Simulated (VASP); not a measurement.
## VRu: equation of state with PBE

VRu:

```
CELL_PARAMETERS angstrom
2.94400 0.00000 0.00000
0.00000 2.94400 0.00000
0.00000 0.00000 3.12600
ATOMIC_POSITIONS crystal
Ru 0.00000 0.00000 0.00000
V 0.50000 0.50000 0.50000
```

```yaml
Program: VASP 6.6.1
Task: equation of state
Functional: PBE
Potentials_or_basis: VASP PAW PBE potentials, release 64 (Ru_pv, V_sv)
Cutoff: 520 eV
k_mesh: 9 × 9 × 9
Occupations: fermi-dirac, width 0.05 eV
Spin: collinear spin, ferromagnetic start
Starting_moments: "[1.0, 2.0] μB"
```

```
Equilibrium volume                        : 13.61 Å³/atom
Bulk modulus at fixed shape and positions : 248 GPa
Pressure derivative of the bulk modulus   : 4.5
```

Energy against volume, from the lowest point:
```tsv
volume (Å³/atom)	energy (meV/atom)
12.734	48.74
13.005	22.19
13.276	6.32
13.547	0.00
13.818	2.27
14.089	12.24
14.360	29.11
```

All runs of the series together: 9.3 min on 1 thread of Intel(R) Xeon(R) Platinum 8488C (Sapphire Rapids), on a shared host.

Caveat: the cell was scaled at fixed shape and fractional positions, which overstates the stiffness of a crystal with free parameters, most of all of layers and chains.
